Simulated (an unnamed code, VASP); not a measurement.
# Cross-check of GaCo between VASP and the unnamed code

Wanted: the spread between two codes on one cell, functional and k mesh. The cell is taken from a series of runs on this material, whose earlier steps may have relaxed, scaled, displaced or heated it; both programs get it as it stands.

Calculated with the unnamed code; plane waves, with VASP 6.6.1 beside it; r2SCAN.

In doubt: warnings of the run leave room for a lower electronic state, so energies may not be the lowest and differences between runs may mislead.

## (1) Set-up

The structure is cubic, space group Pm-3m (No. 221). Conventional cell: a = 2.878 Å, b = 2.878 Å, c = 2.878 Å, α = 90.00°, β = 90.00°, γ = 90.00°. Ga has 8 Co at 2.49 Å nearest. Co has 8 Ga at 2.49 Å nearest. Farther neighbours are not listed.

Coordinates:

```cif
data_structure
_symmetry_space_group_name_H-M 'Pm-3m'
_symmetry_Int_Tables_number 221
_cell_length_a 2.8780
_cell_length_b 2.8780
_cell_length_c 2.8780
_cell_angle_alpha 90.000
_cell_angle_beta 90.000
_cell_angle_gamma 90.000
_cell_volume 23.84
loop_
_atom_site_label
_atom_site_type_symbol
_atom_site_symmetry_multiplicity
_atom_site_Wyckoff_symbol
_atom_site_fract_x
_atom_site_fract_y
_atom_site_fract_z
_atom_site_occupancy
Ga1 Ga 1 b 0.50000 0.50000 0.50000 1
Co1 Co 1 a 0.00000 0.00000 0.00000 1
```

## (2) the unnamed code: single point, r2SCAN, pair 1

The unnamed code runs on its default PAW (the set named soft_2) files.

A single point takes one fixed geometry, so differences don't come from the geometry; what else differs is listed under the comparison.

File input.yaml:

```yaml
crystal:
  lattice:
    - [-2.878, 0.0, 0.0]
    - [0.0, 2.878, 2.878]
    - [0.0, 2.878, -2.878]
  atoms:
    - { symbol: Ga, position: [0.5, 0.5, 0.0] }
    - { symbol: Ga, position: [0.5, 0.0, 0.5] }
    - { symbol: Co, position: [0.0, 0.0, 0.0], spin: 2.0 }
    - { symbol: Co, position: [0.0, 0.5, 0.5], spin: 2.0 }
magnetization:
  spin_polarized: true
kpoints:
  mp_grid: { grid: [13, 10, 10] }
hamiltonian:
  xc: r2scan
scf:
  occupations: { method: fermi_dirac, width: 0.1 }
output:
  eigenvalues: true
```

Launch:

```sh
> dft run input.yaml --threads 4 --pin off --max-ram 8192MiB --backend cpu --events-out ev --progress --plain --runs-dir out
```

Numbers of over 12 decimals in the logs are rounded to 6 here.

What it wrote:

```text
Engine: dft, aarch64-unknown-linux-gnu
Pseudopotentials: kind: paw
Pseudopotential: Ga, paw, valence charge 13, recommended cutoff 500 eV (meta_gga), Ga.paw
Pseudopotential: Co, paw, valence charge 17, recommended cutoff 500 eV (meta_gga), Co.paw
Functional definition: r2SCAN
  parameter k0 = 0.174
  parameter k1 = 0.065
  parameter a1 = 4.9479
  exchange = r2scan_x(k0 = k0, k1 = k1, a1 = a1)
  correlation = r2scan_c
Crystal: 4 atoms, lattice volume = 47.676 Å³
Basis set: ecut = 500 eV, 1243 PW (Γ), exchange–correlation on 96×120×120 points (64 copies of the dense FFT grid, shifted against one another)
Bands: 39, of which v1, the nominal top of the filled ones, is band 30 counted from 1 (29 counted from 0)
Symmetry: 32 space group operations
Space group: Pm-3m (ITA 221), of the structure as read, at distance tolerance 3.6e-5 Å
Magnetic group: BNS 221.92 (UNI 1594), of the structure as read, at distance tolerance 3.6e-5 Å
k-points: 147 of 1300
Non-local potential: Ga, projectors of the file, l = 0: 2, l = 1: 2, l = 2: 3, l = 3: 1
Non-local potential: Co, projectors of the file, l = 0: 3, l = 1: 2, l = 2: 3, l = 3: 1
PAW form: soft (Blöchl's): semilocal exchange-correlation on the pseudo side does not see the compensation charge
PAW frozen core: Ga, regenerated for the run's functional (the file was generated under x = pbe(κ = 0.804, μ = 0.219515), c = pbe(β = 0.066725))
PAW frozen core: Co, regenerated for the run's functional (the file was generated under x = pbe(κ = 0.804, μ = 0.219515), c = pbe(β = 0.066725))
PAW one-centre angular grid: Ga, 590 points (default); XC on 160 Gauss nodes
PAW one-centre angular grid: Co, 590 points (default); XC on 160 Gauss nodes
Initial density: superposition of atomic densities (chi_scale 0.1, normalization cell)
Starting moments: Σ|m| = 4 μB on 2 of 4 sites
Initial wavefunctions: pseudopotential atomic-orbital guess
Functional: x = r2scan, c = r2scan; τ floored in thin density (d = 2e-4 eV/Å³)
iter 1 solved again at ethr=1.23e-3 eV; its pass at ethr=3.10e-3 eV (dr2=7.37e-1 eV) is discarded
SCF iter   1: F=—  HF=-17841.008266 eV  |F-HF|=—  |Δ(HF+E_count)|=         —  Δρ=3.09e-2 (↑3.09e-2 ↓2.56e-2)  dr2=7.68e-1  dr2_τ=1.98e-2  dr2_m=8.71e-2  M=2.998 μB ∫|m|=3.676 μB  β_m=1.00  ethr=1.23e-3  ⟨swp⟩=3.0  Hψ=60688  notcnv=0
Mixer restart at iter 1: flushing history
preconditioner: auto → Kerker (q_TF=auto, 2.835 Å⁻¹)  [metal: Δε(μ)=0.001 eV  Ē_g=14.271 eV  σ=0.100 eV  W_gap=0.00  n_scr=18 (ndim 8)  ℏωp=35.7 eV  f_vac=0.000  D(μ)=4.30/eV (n_scr^D=46)]
spin=Collinear: Kerker preconditioning applied to the charge; magnetization (m = ρ↑ − ρ↓) channel mixes plain (no charge-response kernel on spin).
SCF iter   2: F=—  HF=-17841.404711 eV  |F-HF|=—  |Δ(HF+E_count)|=   3.96e-1  Δρ=2.17e-2 (↑1.57e-2 ↓2.17e-2)  dr2=6.11e-1  dr2_τ=3.21e-3  dr2_m=1.25e-2  M=2.756 μB ∫|m|=3.605 μB  β_m=1.00  ethr=1.23e-3  ⟨swp⟩=3.6  Hψ=20527  notcnv=0  defer=76  κ⁻¹=1.0e0(r=1)
SCF iter   3: F=—  HF=-17842.097837 eV  |F-HF|=—  |Δ(HF+E_count)|=   6.93e-1  Δρ=2.24e-2 (↑1.38e-2 ↓2.24e-2)  dr2=5.87e-1  dr2_τ=1.38e-3  dr2_m=2.11e-2  M=2.650 μB ∫|m|=3.505 μB  β_m=1.00  ethr=1.02e-3  ⟨swp⟩=2.0  Hψ=15616  notcnv=0  defer=583  κ⁻¹=1.1e-2(r=2)
SCF iter   4: F=—  HF=-17843.414152 eV  |F-HF|=—  |Δ(HF+E_count)|=    1.32e0  Δρ=1.87e-2 (↑1.05e-2 ↓1.87e-2)  dr2=4.40e-1  dr2_τ=8.77e-4  dr2_m=2.00e-2  M=2.352 μB ∫|m|=3.174 μB  β_m=1.00  ethr=9.78e-4  ⟨swp⟩=2.7  Hψ=16574  notcnv=0  defer=597  κ⁻¹=5.6e-3(r=3)
SCF iter   5: F=—  HF=-17844.125888 eV  |F-HF|=—  |Δ(HF+E_count)|=   7.12e-1  Δρ=8.27e-3 (↑7.91e-3 ↓8.27e-3)  dr2=1.14e-1  dr2_τ=1.85e-3  dr2_m=4.96e-3  M=1.714 μB ∫|m|=2.467 μB  β_m=1.00  ethr=7.33e-4  ⟨swp⟩=3.5  Hψ=26136  notcnv=0  defer=610  κ⁻¹=2.0e-3(r=4)
SCF iter   6: F=—  HF=-17844.276048 eV  |F-HF|=—  |Δ(HF+E_count)|=         —  Δρ=2.26e-2 (↑2.26e-2 ↓9.07e-3)  dr2=4.51e-2  dr2_τ=9.60e-4  dr2_m=1.06e-1  M=1.150 μB ∫|m|=1.806 μB  β_m=1.00  ethr=1.89e-4  ⟨swp⟩=2.2  Hψ=20470  notcnv=0  defer=642
Mixer restart at iter 6: flushing history
SCF iter   7: F=—  HF=-17844.292073 eV  |F-HF|=—  |Δ(HF+E_count)|=   1.60e-2  Δρ=1.16e-2 (↑1.16e-2 ↓2.12e-3)  dr2=3.71e-2  dr2_τ=9.89e-4  dr2_m=1.33e-2  M=1.081 μB ∫|m|=1.682 μB  β_m=1.00  ethr=7.51e-5  ⟨swp⟩=1.7  Hψ=13483  notcnv=0  defer=641  κ⁻¹=1.0e0(r=1)
[...]
SCF iter   9: F=—  HF=-17844.336755 eV  |F-HF|=—  |Δ(HF+E_count)|=   1.87e-2  Δρ=1.48e-3 (↑1.48e-3 ↓1.38e-3)  dr2=1.29e-3  dr2_τ=5.08e-5  dr2_m=1.63e-5  M=0.938 μB ∫|m|=1.422 μB  β_m=1.00  ethr=3.24e-5  ⟨swp⟩=2.0  Hψ=22468  notcnv=0  defer=649  κ⁻¹=2.2e-3(r=3)
SCF iter  10: F=—  HF=-17844.338790 eV  |F-HF|=—  |Δ(HF+E_count)|=   2.03e-3  Δρ=1.32e-3 (↑6.25e-4 ↓1.32e-3)  dr2=2.56e-4  dr2_τ=1.76e-5  dr2_m=1.93e-4  M=0.936 μB ∫|m|=1.424 μB  β_m=1.00  ethr=2.15e-6  ⟨swp⟩=2.0  Hψ=21650  notcnv=0  defer=644  κ⁻¹=7.5e-4(r=4)
SCF iter  11: F=—  HF=-17844.339574 eV  |F-HF|=—  |Δ(HF+E_count)|=   7.84e-4  Δρ=6.31e-4 (↑2.60e-4 ↓6.31e-4)  dr2=8.54e-5  dr2_τ=2.35e-6  dr2_m=5.14e-5  M=0.927 μB ∫|m|=1.412 μB  β_m=1.00  ethr=4.26e-7  ⟨swp⟩=2.2  Hψ=20644  notcnv=0  defer=643  κ⁻¹=2.3e-4(r=5)
SCF iter  12: F=—  HF=-17844.339719 eV  |F-HF|=—  |Δ(HF+E_count)|=   1.45e-4  Δρ=4.65e-4 (↑3.31e-4 ↓4.65e-4)  dr2=3.48e-5  dr2_τ=1.12e-6  dr2_m=5.27e-5  M=0.925 μB ∫|m|=1.408 μB  β_m=1.00  ethr=1.42e-7  ⟨swp⟩=2.0  Hψ=13114  notcnv=0  defer=644  κ⁻¹=2.2e-5(r=6)
SCF iter  13: F=—  HF=-17844.340448 eV  |F-HF|=—  |Δ(HF+E_count)|=   7.29e-4  Δρ=1.32e-4 (↑1.32e-4 ↓1.07e-4)  dr2=2.37e-6  dr2_τ=8.35e-8  dr2_m=5.72e-6  M=0.898 μB ∫|m|=1.364 μB  β_m=1.00  ethr=5.80e-8  ⟨swp⟩=3.0  Hψ=21854  notcnv=0  defer=644  κ⁻¹=3.2e-6(r=7)
SCF iter  14: F=—  HF=-17844.340471 eV  |F-HF|=—  |Δ(HF+E_count)|=   2.26e-5  Δρ=3.38e-5 (↑3.38e-5 ↓2.97e-5)  dr2=8.73e-7  dr2_τ=1.71e-8  dr2_m=1.71e-7  M=0.892 μB ∫|m|=1.354 μB  β_m=1.00  ethr=3.96e-9  ⟨swp⟩=3.0  Hψ=21548  notcnv=0  defer=645  κ⁻¹=3.0e-6(r=8)
SCF iter  15: F=—  HF=-17844.340477 eV  |F-HF|=—  |Δ(HF+E_count)|=   6.06e-6  Δρ=3.29e-5 (↑2.15e-5 ↓3.29e-5)  dr2=9.96e-7  dr2_τ=8.43e-9  dr2_m=3.99e-8  M=0.890 μB ∫|m|=1.352 μB  β_m=1.00  ethr=1.46e-9  ⟨swp⟩=2.0  Hψ=20399  notcnv=0  defer=645  κ⁻¹=2.2e-6(r=8)
SCF iter  16: F=—  HF=-17844.340482 eV  |F-HF|=—  |Δ(HF+E_count)|=   5.06e-6  Δρ=1.39e-5 (↑1.35e-5 ↓1.39e-5)  dr2=2.45e-7  dr2_τ=1.15e-9  dr2_m=1.50e-9  M=0.888 μB ∫|m|=1.349 μB  β_m=1.00  ethr=1.46e-9  ⟨swp⟩=2.3  Hψ=20569  notcnv=0  defer=645  κ⁻¹=1.1e-6(r=8)
SCF iter  17: F=—  HF=-17844.340482 eV  |F-HF|=—  |Δ(HF+E_count)|=   2.02e-7  Δρ=6.34e-6 (↑5.77e-6 ↓6.34e-6)  dr2=1.30e-8  dr2_τ=6.15e-10  dr2_m=6.10e-9  M=0.887 μB ∫|m|=1.348 μB  β_m=1.00  ethr=1.67e-10  ⟨swp⟩=6.9  Hψ=42452  notcnv=0  κ⁻¹=3.7e-6(r=8)
SCF iter  18: F=-17844.340482 eV  HF=-17844.340482 eV  |F-HF|=1.15e-8  |Δ(HF+E_count)|=   1.62e-7  Δρ=5.75e-6 (↑4.70e-6 ↓5.75e-6)  dr2=3.23e-8  dr2_τ=2.99e-10  dr2_m=2.40e-10  M=0.888 μB ∫|m|=1.349 μB  ethr=2.17e-11  ⟨swp⟩=3.6  Hψ=33949  notcnv=0
SCF 1 converged in 18 iterations: F = -17844.340482 eV  dr2 = 3.23e-8
  greatest PAW one-centre occupation: 1.004 electrons in one spin orbital (limit 2), on the Co atom at site 3 (counted from 0), in its partial waves of l = 1
WARN: an SCF from antiferromagnetic starting moments (0.00, 0.00, -2.00, 2.00 Bohr magnetons, atom by atom) was not made, by what the run has read of turns of its moments that order reads lower: the deck asks for what bars it, or types moments that do (magnetization.spin_polarized, in the input reference, names some of the keys), or the run goes by scf.lower_state_search: light, the default, which as a rule tries one only behind a close that has lost an order of both signs, or on which an open d or half-filled 4f shell of a PAW file has lost a moment that was set nearer to Hund's than to what is left; [rest of the remark cut]
this state was not tested for a lower state beside it, because the mixer in use, unlike msr1, does not test its closes by its own steps (another_mixer; see scf.mixing.algorithm and scf.lower_state_search)
SCF converged after 18 iterations
Magnetization: 0.8877 μB (30.4438 up, 29.5562 down)
Absolute magnetization: 1.3476 μB (∫|ρ↑−ρ↓|, with the PAW one-centre terms)
Spin contamination: 0.0935 ħ² per cell (⟨S²⟩ above its minimum at these occupations)
Per-site moments (μB) at R_I (Å): [(-0.028619, 1.028124), (-0.028619, 1.028124), (0.553845, 1.028124), (0.553845, 1.028124)]
Free energy (F): -17844.340482 eV
Harris-Foulkes:  -17844.340482 eV  (|F-HF|=1.15e-8)
Internal energy: -17844.273295 eV  (E = F + TS)
E sigma→0 (E₀):  -17844.306889 eV
Entropy (-TS):   -0.067187 eV (-16.797 meV/atom)
Fermi energy:    16.541811 eV
--- Per-component energies (eV) ---
  E_band       = -495.202326
  E_kinetic    = 1146.560975
  E_local      = -8981.061326  (includes V_loc(G=0)·N_el)
  E_nonlocal   = 1780.226048
  E_hartree    = 3994.036993
  E_xc         = -440.976489
  E_vxc        = -581.206112  (∫ρ·V_xc dr)
  E_paw        = -7065.930140  (= ΣΔE_a)
  E_vpaw       = -1883.950810  (= ΣTr[D̂ρ^β])
  E_aug_tail   = 0.000011  (compensation charges beyond the density's cutoff)
  E_vtau       = 36.140595  (kinetic-family band-sum trace: ∫τ·v_τ [+ j·A + Jᵃ·Aᵃ] dr)
  E_ewald      = -8275.232815
  E_core_change = -1.896552  (= ΣΔE_core)
  E_smearing   = -0.067187  (= −TS)
  E_closure    = 0.000000  (closes the sum)
  Σ components = -17844.340482   (vs F -17844.340482, Δ=0.00e0)
--- Band table (eV; the first three rows and the last of 294) ---
  k-point 0 ↑: bands = [... 26 lower, 15.2433, 15.7380, 15.7380, 15.7380, 15.8629, 18.9979, 19.8451, 22.2647, ... 5 higher]
  k-point 1 ↑: bands = [... 26 lower, 15.2548, 15.6733, 15.6889, 15.7252, 15.9457, 19.1473, 20.2356, 21.8600, ... 5 higher]
  k-point 2 ↑: bands = [... 26 lower, 15.2883, 15.4800, 15.5637, 15.6884, 16.1976, 19.2856, 20.9477, 21.2894, ... 5 higher]
  k-point 146 ↓: bands = [... 26 lower, 15.5339, 15.5339, 15.5488, 15.5488, 17.4070, 17.4070, 19.3141, 19.3141, ... 5 higher]
```

Run time: 28 s. Hardware: 4 threads of Arm Neoverse V2, shared host; peak memory 0.84 GiB.

[end of part 1 of 2]

[Lines on the potential files, build, host, timing and source positions are cut from VASP's logs without a mark.]

[Logs are printed without paths, hosts, clocks, repeated set-up lines and the standing remarks that a program may print on its own settings, such as how far it seeks lower states.]

[Hosts, paths, dates, database ids (printed as entryN), source tags and the programs' standing remarks are cut or masked in the printed files.]

[VASP runs that did not converge can be left out without a line of their own.]
